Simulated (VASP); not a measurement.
# BIr (P-6m2) in VASP: notebook

The runs below take BIr through single point, relaxation of shape and atoms at fixed volume, with PBEsol.

Everything below comes from runs of VASP 6.6.1. Logs are shortened: lines on timing, memory, paths and dates and some standing lists are left out, and cuts for length are marked.

### 1 The cell of the first run

It takes space group P-6m2 (No. 187, hexagonal). The conventional cell has a = 3.041 Å, b = 3.041 Å, c = 2.704 Å, α = 90.00°, β = 90.00°, γ = 120.00°. Within 2.9 Å of B (site symmetry -6m2) lie 6 Ir at 2.22 Å and 2 B at 2.70 Å. Within 2.9 Å of Ir (site symmetry -6m2) lie 6 B at 2.22 Å and 2 Ir at 2.70 Å.

### 2 Single point, PBEsol

INCAR reads:

```
  PREC = Accurate
  ENCUT = 520
  EDIFF = 1E-7
  ISMEAR = -1
  SIGMA = 0.05
  LREAL = False
  LASPH = True
  NELM = 100
  ALGO = Normal
  ISIF = 2
  LWAVE = False
  LCHARG = True
  GGA = PS
  LELF = True
  LVHAR = True
  NBANDS = 13
```

KPOINTS reads:

```
regular mesh
0
Gamma
  14 14 13
```

POSCAR reads:

```
BIr
1.0
    3.0413330518      0.0000000000      0.0000000000
   -1.5206665259      2.6338716842      0.0000000000
    0.0000000000      0.0000000000      2.7043500903
B Ir
1 1
Direct
    0.0000000000      0.0000000000      0.5000000000
    0.6666666667      0.3333333333      0.0000000000
```

Potentials or basis: VASP PAW PBE potentials, release 64 (B, Ir).

Command:

```console
cat potpaw_PBE.64/B/POTCAR potpaw_PBE.64/Ir/POTCAR > POTCAR
mpirun -np 1 vasp_std > vasp.out
```

OUTCAR:

```text
PREC = Accurate
   ENCUT = 520
   EDIFF = 1E-7
   ISMEAR = -1
   LREAL = False
   LASPH = True
   NELM = 100
   ISIF = 2
   GGA = PS

 ion  position               nearest neighbor table
   1  0.000  0.000  0.500-   2 2.22   2 2.22   2 2.22   2 2.22   2 2.22   2 2.22
   2  0.667  0.333  0.000-   1 2.22   1 2.22   1 2.22   1 2.22   1 2.22   1 2.22

  LATTYP: Found a hexagonal cell.
 ALAT       =     3.0413330518
 C/A-ratio  =     0.8891989283

  Lattice vectors:

 A1 = (   3.0413330518,   0.0000000000,   0.0000000000)
 A2 = (  -1.5206665259,   2.6338716842,   0.0000000000)
 A3 = (   0.0000000000,   0.0000000000,   2.7043500903)

Analysis of symmetry for initial positions (statically):
=====================================================================
 Subroutine PRICEL returns:
 Original cell was already a primitive cell.

 Routine SETGRP: Setting up the symmetry group for a
 hexagonal supercell.

 Subroutine GETGRP returns: Found 12 space group operations
 (whereof 12 operations were pure point group operations)
 out of a pool of 24 trial point group operations.

The static configuration has the point symmetry D_3h.

Analysis of symmetry for dynamics (positions and initial velocities):
=====================================================================
 Subroutine PRICEL returns:
 Original cell was already a primitive cell.

 Routine SETGRP: Setting up the symmetry group for a
 hexagonal supercell.

 Subroutine GETGRP returns: Found 12 space group operations
 (whereof 12 operations were pure point group operations)
 out of a pool of 24 trial point group operations.

The dynamic configuration has the point symmetry D_3h.

 Subroutine INISYM returns: Found 12 space group operations
 (whereof 12 operations are pure point group operations),
 and found     1 'primitive' translations

----------------------------------------------------------------------------------------

                                     Primitive cell

  volume of cell :      21.6631

  direct lattice vectors                    reciprocal lattice vectors
     3.041333052  0.000000000  0.000000000     0.328803187  0.189834608  0.000000000
    -1.520666526  2.633871684  0.000000000     0.000000000  0.379669217  0.000000000
     0.000000000  0.000000000  2.704350090     0.000000000  0.000000000  0.369774610

  length of vectors
     3.041333052  3.041333052  2.704350090     0.379669217  0.379669217  0.369774610

  position of ions in fractional coordinates (direct lattice)
     0.000000000  0.000000000  0.500000000
     0.666666667  0.333333333  0.000000000

  ion indices of the primitive-cell ions
   primitive index   ion index
                 1           1
                 2           2

----------------------------------------------------------------------------------------

 KPOINTS: regular mesh

Automatic generation of k-mesh.
 Grid dimensions read from file:
 generate k-points for:   14   14   13

 Generating k-lattice:

  Cartesian coordinates                     Fractional coordinates (reciprocal lattice)
     0.023485942  0.013559615  0.000000000     0.071428571  0.000000000  0.000000000
     0.000000000  0.027119230  0.000000000     0.000000000  0.071428571  0.000000000
     0.000000000  0.000000000  0.028444201     0.000000000  0.000000000  0.076923077

  Length of vectors
     0.027119230  0.027119230  0.028444201

  Shift w.r.t. Gamma in fractional coordinates (k-lattice)
     0.000000000  0.000000000  0.000000000

 Subroutine IBZKPT returns following result:
 ===========================================

 Found    168 irreducible k-points:

 Following reciprocal coordinates:
            Coordinates               Weight
  0.000000  0.000000  0.000000      1.000000
  0.071429  0.000000  0.000000      6.000000
  0.142857  0.000000  0.000000      6.000000
  0.214286  0.000000  0.000000      6.000000
  0.285714  0.000000  0.000000      6.000000
  0.357143  0.000000  0.000000      6.000000
[... 16 lines left out ...]
  0.285714  0.285714  0.000000      6.000000
  0.357143  0.285714  0.000000      6.000000
 [... further k-points ...]
   k-points           NKPTS =    168   k-points in BZ     NKDIM =    168   number of bands    NBANDS=     13
   number of dos      NEDOS =    301   number of ions     NIONS =      2
   total plane-waves  NPLWV =  11520
   dimension x,y,z NGX =    24 NGY =   24 NGZ =   20
   dimension x,y,z NGXF=    48 NGYF=   48 NGZF=   40
   ions per type =               1   1
   NGX,Y,Z   is equivalent  to a cutoff of  13.12, 13.12, 12.29 a.u.
   NGXF,Y,Z  is equivalent  to a cutoff of  26.24, 26.24, 24.59 a.u.
 SYSTEM =  unknown system
   PREC   = accura    normal or accurate (medium, high low for compatibility)
   ISTART =      0    job   : 0-new  1-cont  2-samecut
   ICHARG =      2    charge: 1-file 2-atom 10-const
   ISPIN  =      1    spin polarized calculation?
   LNONCOLLINEAR =      F non collinear calculations
   LSORBIT =      F    spin-orbit coupling
   LASPH  =      T    aspherical Exc in radial PAW
   ENCUT  =  520.0 eV  38.22 Ry    6.18 a.u.   5.65  5.65  5.03*2*pi/ulx,y,z
   NELM   =    100;   NELMIN=  2; NELMDL= -5     # of ELM steps
   EDIFF  = 0.1E-06   stopping-criterion for ELM
   LREAL  =      F    real-space projection
   EDIFFG = 0.1E-05   stopping-criterion for IOM
   NSW    =      0    number of steps for IOM
   IBRION =     -1    ionic relax: 0-MD 1-quasi-New 2-CG
   NFREE  =      0    steps in history (QN), initial steepest desc. (CG)
   ISIF   =      2    stress and relaxation
   ISYM   =      2    0-nonsym 1-usesym 2-fastsym
   POTIM  = 0.5000    time-step for ionic-motion
   TEBEG  =    0.0;   TEEND  =   0.0 temperature during run
   PSTRESS=    0.0 pullay stress
   NELECT =      12.0000    total number of electrons
   NUPDOWN=      -1.0000    fix difference up-down
   EMIN   =  10.00;   EMAX   =-10.00  energy-range for DOS
   EFERMI =   0.00;   METHOD = LEGACY
   ISMEAR =    -1;   SIGMA  =   0.05  broadening in eV -4-tet -1-fermi 0-gaus
   EFERMI_NEDOS =   21; number of points for ismear=-14 and -15
   IALGO  =     38    algorithm
   IMIX   =      4    mixing-type and parameters
     AMIX     =   0.40;   BMIX     =  1.00
     AMIX_MAG =   1.60;   BMIX_MAG =  1.00
  volume/ion in A,a.u.               =      10.83        73.10
  Fermi-wavevector in a.u.,A,eV,Ry     =   1.344502  2.540740 24.595051  1.807685
  Thomas-Fermi vector in A             =   2.472490
   LORBIT       =      0    0 simple, 1 ext, 2 COOP (PROOUT), +10 PAW based schemes
   GGA     = PS    functional components
   LHFCALC =     F    Hartree Fock is set to
   AEXX    =    0.0000 exact exchange contribution
   IVDW    =     0    specifies the selected vdW correction
   LEPSILON=     F    determine dielectric tensor
   LRPA    =     F    only Hartree local field effects (RPA)
 non-spin polarized calculation
  energy-cutoff  :      520.00
  volume of cell :       21.66
 maximum number of plane-waves:       604
 NGX is ok and might be reduce to    24
   NGX = 11   NGY = 11   NGZ = 11

 number of electron      12.0000001 magnetization

 Free energy of the ion-electron system (eV)
  ---------------------------------------------------
  ext. energy  EPLUGINS =         0.00000000
  ---------------------------------------------------
  free energy    TOTEN  =       -17.28067926 eV

  energy without entropy =      -17.27287416  energy(sigma->0) =      -17.27677671

 E-fermi :   9.0852     XC(G=0): -13.2537

 val. band max:        9.0680904139   @ k =   0.3571   0.1429   0.3846
 cond. band min:       9.0916033715   @ k =   0.3571   0.1429   0.0769
 fundamental gap:      0.0235129576
 Fermi energy:         9.0851755943

 k-point     1 :       0.0000    0.0000    0.0000
  band No.  band energies     occupation
      1      -4.1739      2.00000
      2       2.6670      2.00000
      3       4.0340      2.00000
      4       4.0340      2.00000
      5       8.0153      2.00000
      6       8.0153      2.00000
      7      11.8069      0.00000
      8      14.8032      0.00000
      9      14.8032      0.00000
     10      17.3315      0.00000
     11      23.0331      0.00000
     12      23.0331      0.00000
     13      23.5116      0.00000

 k-point     2 :       0.0714    0.0000    0.0000
  band No.  band energies     occupation
      1      -4.0544      2.00000
      2       2.6838      2.00000
      3       3.9408      2.00000
      4       4.1421      2.00000
      5       7.7540      2.00000
      6       7.9949      2.00000
      7      12.1572      0.00000
      8      14.4617      0.00000
      9      14.5716      0.00000
     10      17.6239      0.00000
     11      22.3095      0.00000
     12      23.3715      0.00000
     13      24.4680      0.00000

 k-point     3 :       0.1429    0.0000    0.0000
  band No.  band energies     occupation
      1      -3.7055      2.00000
      2       2.6911      2.00000
      3       3.7369      2.00000
      4       4.4607      2.00000
      5       7.1804      2.00000
      6       7.9383      2.00000
      7      12.9814      0.00000
      8      13.5732      0.00000
      9      13.9660      0.00000
     10      18.3977      0.00000
     11      21.8107      0.00000
     12      24.2845      0.00000
     13      25.3274      0.00000
[... 305 lines left out ...]
 k-point    23 :       0.2857    0.2857    0.0000
  band No.  band energies     occupation
      1      -0.0874      2.00000
      2       1.3025      2.00000
      3       3.6573      2.00000
      4       5.4831      2.00000
      5       7.0040      2.00000
      6       7.4475      2.00000
      7       8.2561      2.00000
      8      10.1942      0.00000
      9      17.0957      0.00000
     10      22.1467      0.00000
     11      23.1650      0.00000
     12      23.9307      0.00000
     13      28.4049      0.00000

 k-point    24 :       0.3571    0.2857    0.0000
  band No.  band energies     occupation
      1       0.2581      2.00000
      2       1.1207      2.00000
      3       3.6146      2.00000
      4       5.4779      2.00000
      5       6.9237      2.00000
      6       7.5923      2.00000
      7       8.0570      2.00000
      8      10.0187      0.00000
      9      17.2564      0.00000
     10      22.4329      0.00000
     11      23.3318      0.00000
     12      23.7089      0.00000
     13      28.6869      0.00000

 [... further k-points ...]
[... 5 lines left out ...]
  --------------------------------------------------------------------------------------
  -------------------------------------------------------------------------------------
  Total       -0.5893786     -0.5893786     -0.5739004      0.0000000      0.0000000      0.0000000
  in kB      -43.5896558    -43.5896558    -42.4449112      0.0000000      0.0000000      0.0000000
  external PRESSURE =     -43.2080743 kB  Pullay stress =       0.0000000 kB

 VOLUME and BASIS-vectors are now :
 -----------------------------------------------------------------------------
  energy-cutoff  :      520.00
  volume of cell :       21.66
      direct lattice vectors                 reciprocal lattice vectors
     3.041333052  0.000000000  0.000000000     0.328803187  0.189834608  0.000000000
    -1.520666526  2.633871684  0.000000000     0.000000000  0.379669217  0.000000000
     0.000000000  0.000000000  2.704350090     0.000000000  0.000000000  0.369774610

 POSITION                                       TOTAL-FORCE (eV/Angst)
 -----------------------------------------------------------------------------------
      0.00000      0.00000      1.35218         0.000000      0.000000      0.000000
      1.52067      0.87796      0.00000         0.000000     -0.000000      0.000000
 -----------------------------------------------------------------------------------
    total drift:                               -0.000000      0.000000      0.000000

  FREE ENERGIE OF THE ION-ELECTRON SYSTEM (eV)
  ---------------------------------------------------
  free  energy   TOTEN  =       -17.2806792551 eV

  energy  without entropy=      -17.2728741615  energy(sigma->0) =      -17.27677671
```

It took 48 s on 1 thread of Intel Xeon 8259CL, shared host; peak memory 0.18 GiB.

Results:

- Free energy: -17.2807 eV
- Pressure: -4.3 GPa
- Band gap on the k mesh: zero (bands 6 and 7 overlap by 1.25 eV)

Levels at points of the mesh, in eV from the Fermi level:
| k point | band 3 | band 4 | band 5 | band 6 | band 7 | band 8 | band 9 | band 10 |
| --- | --- | --- | --- | --- | --- | --- | --- | --- |
| (0.00, 0.00, 0.00) | -5.05 | -5.05 | -1.07 | -1.07 | 2.72 | 5.72 | 5.72 | 8.25 |
| (0.50, 0.00, 0.00) | -5.43 | -3.81 | -1.59 | -1.46 | 0.35 | 1.04 | 7.18 | 11.53 |

Caveat: the cell stands under tension; the PAW data sets were made with another functional, which shifts forces and pressure a little; spin-orbit coupling is left out, which moves the levels of the heavy elements.

### 3 Single point, PBEsol

INCAR reads:

```
SYSTEM = BIr
PREC = Accurate
ENCUT = 520
EDIFF = 1E-6
ISMEAR = -1
SIGMA = 0.05
LREAL = .False.
LASPH = .True.
NELM = 80
ALGO = Normal
ISIF = 2
LWAVE = .False.
LCHARG = .False.
GGA = PS
NBANDS = 13
```

KPOINTS reads:

```
regular mesh
0
Gamma
  14 14 13
  0 0 0
```

POSCAR is that of step 2.

Potentials or basis: VASP PAW PBE potentials, release 64 (B, Ir).

Command:

```console
cat potpaw_PBE.64/B/POTCAR potpaw_PBE.64/Ir/POTCAR > POTCAR
mpirun -np 1 vasp_std > vasp.out
```

Wall time 35 s (1 thread of Intel Xeon 8259CL, shared host); peak memory 0.18 GiB.

The run converged. Its results:

```
Free energy            : -17.2807 eV
Pressure               : -4.3 GPa
Band gap on the k mesh : zero (bands 6 and 7 overlap by 1.25 eV)
```

Stress tensor (GPa, compression positive):
```
-4.36  0.00  0.00
 0.00 -4.36  0.00
 0.00  0.00 -4.22
```

Levels at points of the mesh, in eV from the Fermi level:
```tsv
k point	band 2	band 3	band 4	band 5	band 6	band 7	band 8	band 9	band 10	band 11
(0.00, 0.00, 0.00)	-6.42	-5.05	-5.05	-1.07	-1.07	2.72	5.72	5.72	8.25	13.95
(0.50, 0.00, 0.00)	-7.53	-5.43	-3.81	-1.59	-1.46	0.35	1.04	7.18	11.53	12.12
```

Caveat: the cell stands under tension; the PAW data sets were made with another functional, which shifts forces and pressure a little; spin-orbit coupling is left out, which moves the levels of the heavy elements.

(Continued in part 2 of 2.)
